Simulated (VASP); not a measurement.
# CsMg3 (Pmm2) in VASP: single point with PBE

Aim: the single point of CsMg3 with PBE.

Everything below comes from runs of VASP 6.6.1. Logs are shortened: lines on timing, memory, paths and dates and some standing lists are left out, and cuts for length are marked.

**1. The cell of the first run**

The structure is orthorhombic, space group Pmm2 (No. 25). Conventional cell: a = 3.984 Å, b = 5.186 Å, c = 8.686 Å, α = 90.00°, β = 90.00°, γ = 90.00°. Cs (site symmetry mm2) has 4 Cs at 3.98 to 5.19 Å and 10 Mg at 4.21 to 5.00 Å within 5.2 Å. Mg (site symmetry mm2) has 8 Mg at 3.16 to 3.98 Å within 4.2 Å. Mg (site symmetry mm2) has 6 Mg at 3.16 to 3.98 Å and 4 Cs at 4.29 Å within 4.3 Å. Mg (site symmetry mm2) has 8 Mg at 3.27 to 3.98 Å and 2 Cs at 4.21 Å within 4.3 Å.

**2. Single point, PBE (strained)**

Input file INCAR:

```
SYSTEM = CsMg3
  ALGO = Normal
  EDIFF = 1E-7
  ENCUT = 520
  GGA = PE
  ISIF = 2
  ISMEAR = 0
  LASPH = .True.
  LCHARG = .False.
  LREAL = .False.
  LWAVE = .False.
  NBANDS = 16
  NELM = 100
  PREC = Accurate
  SIGMA = 0.1
```

Input file KPOINTS:

```
k-points
0
Gamma
  12 10 6
  0 0 0
```

Input file POSCAR:

```
CsMg3
1.0
    3.9837644064      0.0000000000      0.0000000000
    0.0000000000      5.1856870120      0.0000000000
    0.0000000000      0.0000000000      8.6864560228
Cs Mg
1 3
Direct
    0.5000000000      0.0000000000      0.1334954456
    0.0000000000      0.0000000000      0.6612615288
    0.0000000000      0.5000000000      0.4532254966
    0.5000000000      0.5000000000      0.7520175291
```

Potentials or basis: VASP PAW PBE potentials, release 64 (Cs_sv, Mg).

The run is started by

```bash
> cat potpaw_PBE.64/Cs_sv/POTCAR potpaw_PBE.64/Mg/POTCAR > POTCAR
> mpirun -np 1 vasp_std > vasp.out
```

OUTCAR:

```text
SYSTEM = CsMg3
   EDIFF = 1E-7
   ENCUT = 520
   GGA = PE
   ISIF = 2
   ISMEAR = 0
   LASPH = .True.
   LREAL = .False.
   NELM = 100
   PREC = Accurate

 ion  position               nearest neighbor table
   1  0.500  0.000  0.133-
   2  0.000  0.000  0.661-   3 3.16   3 3.16   4 3.36   4 3.36   4 3.36   4 3.36
   3  0.000  0.500  0.453-   2 3.16   2 3.16   4 3.27   4 3.27
   4  0.500  0.500  0.752-   3 3.27   3 3.27   2 3.36   2 3.36   2 3.36   2 3.36

  LATTYP: Found a simple orthorhombic cell.
 ALAT       =     3.9837644064
 B/A-ratio  =     1.3017052423
 C/A-ratio  =     2.1804642887

  Lattice vectors:

 A1 = (   3.9837644064,   0.0000000000,   0.0000000000)
 A2 = (   0.0000000000,   5.1856870120,   0.0000000000)
 A3 = (   0.0000000000,   0.0000000000,   8.6864560228)

Analysis of symmetry for initial positions (statically):
=====================================================================
 Subroutine PRICEL returns:
 Original cell was already a primitive cell.

 Routine SETGRP: Setting up the symmetry group for a
 simple orthorhombic supercell.

 Subroutine GETGRP returns: Found  4 space group operations
 (whereof  4 operations were pure point group operations)
 out of a pool of  8 trial point group operations.

The static configuration has the point symmetry C_2v.

Analysis of symmetry for dynamics (positions and initial velocities):
=====================================================================
 Subroutine PRICEL returns:
 Original cell was already a primitive cell.

 Routine SETGRP: Setting up the symmetry group for a
 simple orthorhombic supercell.

 Subroutine GETGRP returns: Found  4 space group operations
 (whereof  4 operations were pure point group operations)
 out of a pool of  8 trial point group operations.

The dynamic configuration has the point symmetry C_2v.

 Subroutine INISYM returns: Found  4 space group operations
 (whereof  4 operations are pure point group operations),
 and found     1 'primitive' translations

----------------------------------------------------------------------------------------

                                     Primitive cell

  volume of cell :     179.4496

  direct lattice vectors                    reciprocal lattice vectors
     3.983764406  0.000000000  0.000000000     0.251018860  0.000000000  0.000000000
     0.000000000  5.185687012  0.000000000     0.000000000  0.192838480  0.000000000
     0.000000000  0.000000000  8.686456023     0.000000000  0.000000000  0.115121748

  length of vectors
     3.983764406  5.185687012  8.686456023     0.251018860  0.192838480  0.115121748

  position of ions in fractional coordinates (direct lattice)
     0.500000000  0.000000000  0.133495446
     0.000000000  0.000000000  0.661261529
     0.000000000  0.500000000  0.453225497
     0.500000000  0.500000000  0.752017529

  ion indices of the primitive-cell ions
   primitive index   ion index
                 1           1
                 2           2
                 3           3
                 4           4

----------------------------------------------------------------------------------------

 KPOINTS: k-points

Automatic generation of k-mesh.
 Grid dimensions read from file:
 generate k-points for:   12   10    6

 Generating k-lattice:

  Cartesian coordinates                     Fractional coordinates (reciprocal lattice)
     0.020918238  0.000000000  0.000000000     0.083333333  0.000000000  0.000000000
     0.000000000  0.019283848  0.000000000     0.000000000  0.100000000  0.000000000
     0.000000000  0.000000000  0.019186958     0.000000000  0.000000000  0.166666667

  Length of vectors
     0.020918238  0.019283848  0.019186958

  Shift w.r.t. Gamma in fractional coordinates (k-lattice)
     0.000000000  0.000000000  0.000000000

 Subroutine IBZKPT returns following result:
 ===========================================

 Found    168 irreducible k-points:

 Following reciprocal coordinates:
            Coordinates               Weight
  0.000000  0.000000  0.000000      1.000000
  0.083333  0.000000  0.000000      2.000000
  0.166667  0.000000  0.000000      2.000000
  0.250000  0.000000  0.000000      2.000000
  0.333333  0.000000  0.000000      2.000000
  0.416667  0.000000  0.000000      2.000000
[... 16 lines left out ...]
  0.083333  0.300000  0.000000      4.000000
  0.166667  0.300000  0.000000      4.000000
 [... further k-points ...]
   k-points           NKPTS =    168   k-points in BZ     NKDIM =    168   number of bands    NBANDS=     16
   number of dos      NEDOS =    301   number of ions     NIONS =      4
   total plane-waves  NPLWV =  84000
   dimension x,y,z NGX =    30 NGY =   40 NGZ =   70
   dimension x,y,z NGXF=    60 NGYF=   80 NGZF=  140
   ions per type =               1   3
   NGX,Y,Z   is equivalent  to a cutoff of  12.52, 12.82, 13.40 a.u.
   NGXF,Y,Z  is equivalent  to a cutoff of  25.04, 25.65, 26.79 a.u.
 SYSTEM =  CsMg3
   PREC   = accura    normal or accurate (medium, high low for compatibility)
   ISTART =      0    job   : 0-new  1-cont  2-samecut
   ICHARG =      2    charge: 1-file 2-atom 10-const
   ISPIN  =      1    spin polarized calculation?
   LNONCOLLINEAR =      F non collinear calculations
   LSORBIT =      F    spin-orbit coupling
   LASPH  =      T    aspherical Exc in radial PAW
   ENCUT  =  520.0 eV  38.22 Ry    6.18 a.u.   7.41  9.64 16.15*2*pi/ulx,y,z
   NELM   =    100;   NELMIN=  2; NELMDL= -5     # of ELM steps
   EDIFF  = 0.1E-06   stopping-criterion for ELM
   LREAL  =      F    real-space projection
   EDIFFG = 0.1E-05   stopping-criterion for IOM
   NSW    =      0    number of steps for IOM
   IBRION =     -1    ionic relax: 0-MD 1-quasi-New 2-CG
   NFREE  =      0    steps in history (QN), initial steepest desc. (CG)
   ISIF   =      2    stress and relaxation
   ISYM   =      2    0-nonsym 1-usesym 2-fastsym
   POTIM  = 0.5000    time-step for ionic-motion
   TEBEG  =    0.0;   TEEND  =   0.0 temperature during run
   PSTRESS=    0.0 pullay stress
   NELECT =      15.0000    total number of electrons
   NUPDOWN=      -1.0000    fix difference up-down
   EMIN   =  10.00;   EMAX   =-10.00  energy-range for DOS
   EFERMI =   0.00;   METHOD = LEGACY
   ISMEAR =     0;   SIGMA  =   0.10  broadening in eV -4-tet -1-fermi 0-gaus
   EFERMI_NEDOS =   21; number of points for ismear=-14 and -15
   IALGO  =     38    algorithm
   IMIX   =      4    mixing-type and parameters
     AMIX     =   0.40;   BMIX     =  1.00
     AMIX_MAG =   1.60;   BMIX_MAG =  1.00
  volume/ion in A,a.u.               =      44.86       302.75
  Fermi-wavevector in a.u.,A,eV,Ry     =   0.715799  1.352664  6.971192  0.512368
  Thomas-Fermi vector in A             =   1.804054
   LORBIT       =      0    0 simple, 1 ext, 2 COOP (PROOUT), +10 PAW based schemes
   GGA     = PE    functional components
   LHFCALC =     F    Hartree Fock is set to
   AEXX    =    0.0000 exact exchange contribution
   IVDW    =     0    specifies the selected vdW correction
   LEPSILON=     F    determine dielectric tensor
   LRPA    =     F    only Hartree local field effects (RPA)
 non-spin polarized calculation
 Gauss-broadening in eV      SIGMA  =   0.10
  energy-cutoff  :      520.00
  volume of cell :      179.45
 maximum number of plane-waves:      4868
 NGX is ok and might be reduce to    30
   NGX = 15   NGY = 19   NGZ = 33

 number of electron      15.0000000 magnetization

 Free energy of the ion-electron system (eV)
  ---------------------------------------------------
  ext. energy  EPLUGINS =         0.00000000
  ---------------------------------------------------
  free energy    TOTEN  =        -4.22088767 eV

  energy without entropy =       -4.20922653  energy(sigma->0) =       -4.21505710

 E-fermi :   1.0388     XC(G=0):  -6.9411

 val. band max:        1.0322223627   @ k =   0.5000   0.2000   0.5000
 cond. band min:       1.0538597485   @ k =   0.2500   0.1000   0.0000
 fundamental gap:      0.0216373858
 Fermi energy:         1.0388330401

 k-point     1 :       0.0000    0.0000    0.0000
  band No.  band energies     occupation
      1     -22.3272      2.00000
      2      -9.1199      2.00000
      3      -9.0888      2.00000
      4      -8.7116      2.00000
      5      -4.0062      2.00000
      6      -1.0779      2.00000
[... 8 lines left out ...]
     15       5.7885      0.00000
     16       5.9883      0.00000

 k-point     2 :       0.0833    0.0000    0.0000
  band No.  band energies     occupation
      1     -22.3206      2.00000
      2      -9.1096      2.00000
      3      -9.0799      2.00000
      4      -8.7918      2.00000
      5      -3.9398      2.00000
      6      -1.0253      2.00000
[... 8 lines left out ...]
     15       5.1352      0.00000
     16       5.8774      0.00000

 k-point     3 :       0.1667    0.0000    0.0000
  band No.  band energies     occupation
      1     -22.3026      2.00000
      2      -9.0813      2.00000
      3      -9.0553      2.00000
      4      -9.0014      2.00000
      5      -3.7423      2.00000
      6      -0.8713      2.00000
[... 8 lines left out ...]
     15       4.5059      0.00000
     16       5.2140      0.00000

 k-point     4 :       0.2500    0.0000    0.0000
  band No.  band energies     occupation
      1     -22.2778      2.00000
      2      -9.2688      2.00000
      3      -9.0416      2.00000
      4      -9.0213      2.00000
      5      -3.4169      2.00000
      6      -0.6303      2.00000
[... 8 lines left out ...]
     15       4.6080      0.00000
     16       4.7464      0.00000
[... 324 lines left out ...]
 k-point    22 :       0.0000    0.3000    0.0000
  band No.  band energies     occupation
      1     -22.3242      2.00000
      2      -9.1831      2.00000
      3      -9.1052      2.00000
      4      -8.7069      2.00000
      5      -3.5130      2.00000
      6      -1.2503      2.00000
[... 8 lines left out ...]
     15       5.5565      0.00000
     16       6.2240      0.00000

 k-point    23 :       0.0833    0.3000    0.0000
  band No.  band energies     occupation
      1     -22.3177      2.00000
      2      -9.1730      2.00000
      3      -9.0952      2.00000
      4      -8.7862      2.00000
      5      -3.4480      2.00000
      6      -1.1882      2.00000
[... 8 lines left out ...]
     15       5.5516      0.00000
     16       5.6578      0.00000

 k-point    24 :       0.1667    0.3000    0.0000
  band No.  band energies     occupation
      1     -22.2998      2.00000
      2      -9.1453      2.00000
      3      -9.0677      2.00000
      4      -8.9937      2.00000
      5      -3.2539      2.00000
      6      -1.0031      2.00000
[... 8 lines left out ...]
     15       5.0450      0.00000
     16       5.2108      0.00000

 [... further k-points ...]

------------------------ aborting loop because EDIFF is reached ----------------------------------------

  FORCE on cell =-STRESS in cart. coord.  units (eV):
  Direction    XX          YY          ZZ          XY          YZ          ZX
  --------------------------------------------------------------------------------------
  -------------------------------------------------------------------------------------
  Total       -2.0386807     -1.3021121     -1.4703168      0.0000000      0.0000000      0.0000000
  in kB      -18.2019211    -11.6256273    -13.1274059      0.0000000      0.0000000      0.0000000
  external PRESSURE =     -14.3183181 kB  Pullay stress =       0.0000000 kB

 VOLUME and BASIS-vectors are now :
 -----------------------------------------------------------------------------
  energy-cutoff  :      520.00
  volume of cell :      179.45
      direct lattice vectors                 reciprocal lattice vectors
     3.983764406  0.000000000  0.000000000     0.251018860  0.000000000  0.000000000
     0.000000000  5.185687012  0.000000000     0.000000000  0.192838480  0.000000000
     0.000000000  0.000000000  8.686456023     0.000000000  0.000000000  0.115121748

 POSITION                                       TOTAL-FORCE (eV/Angst)
 -----------------------------------------------------------------------------------
      1.99188      0.00000      1.15960         0.000000      0.000000      0.055756
      0.00000      0.00000      5.74402         0.000000      0.000000      0.062801
      0.00000      2.59284      3.93692         0.000000      0.000000      0.142527
      1.99188      2.59284      6.53237         0.000000      0.000000     -0.261084
 -----------------------------------------------------------------------------------
    total drift:                                0.000000     -0.000000      0.000151

  FREE ENERGIE OF THE ION-ELECTRON SYSTEM (eV)
  ---------------------------------------------------
  free  energy   TOTEN  =        -4.2208876690 eV

  energy  without entropy=       -4.2092265289  energy(sigma->0) =       -4.21505710
```

It took 5.5 min on 1 thread of Intel Xeon Platinum 8488C (Sapphire Rapids), shared host; peak memory 0.62 GiB.

Results:

| Quantity | Value |
| --- | --- |
| Free energy | -4.2209 eV |
| Pressure | -1.4 GPa |
| Largest force | 0.261 eV/Å |
| Band gap on the k mesh | zero (an odd number of electrons rules out a gap without spin polarisation) |

Forces in eV/Å, atoms in the order of the input:
```
Cs   0.000  0.000  0.056
Mg   0.000  0.000  0.063
Mg   0.000  0.000  0.143
Mg   0.000  0.000 -0.261
```

Stress tensor (GPa, compression positive):
```
-1.82  0.00  0.00
 0.00 -1.16  0.00
 0.00  0.00 -1.31
```

Levels at points of the mesh, in eV from the Fermi level:
```tsv
k point	band 4	band 5	band 6	band 7	band 8	band 9	band 10	band 11
(0.00, 0.00, 0.00)	-9.75	-5.05	-2.12	-1.05	0.15	0.76	1.89	1.99
(0.50, 0.00, 0.00)	-9.99	-2.98	-2.43	-0.71	0.48	1.24	1.55	1.65
(0.00, 0.50, 0.00)	-9.74	-3.93	-3.29	-1.68	-0.07	0.36	1.01	2.87
(0.50, 0.50, 0.00)	-9.98	-1.97	-1.39	-1.29	-0.67	0.23	0.52	0.55
(0.00, 0.00, 0.50)	-9.75	-4.93	-2.76	0.05	0.35	0.71	1.22	1.64
(0.50, 0.00, 0.50)	-9.99	-3.02	-2.31	-0.43	-0.26	1.23	1.83	2.40
(0.00, 0.50, 0.50)	-9.74	-3.97	-3.16	-1.56	-0.79	0.44	1.71	2.63
(0.50, 0.50, 0.50)	-9.98	-1.90	-1.46	-1.41	-0.53	-0.33	0.86	1.38
```

Caveat: the cell differs from its parent crystal (strained); spin-orbit coupling is left out, which moves the levels of the heavy elements.

The gap in the log of VASP goes by the Fermi energy; the results here count the filled bands.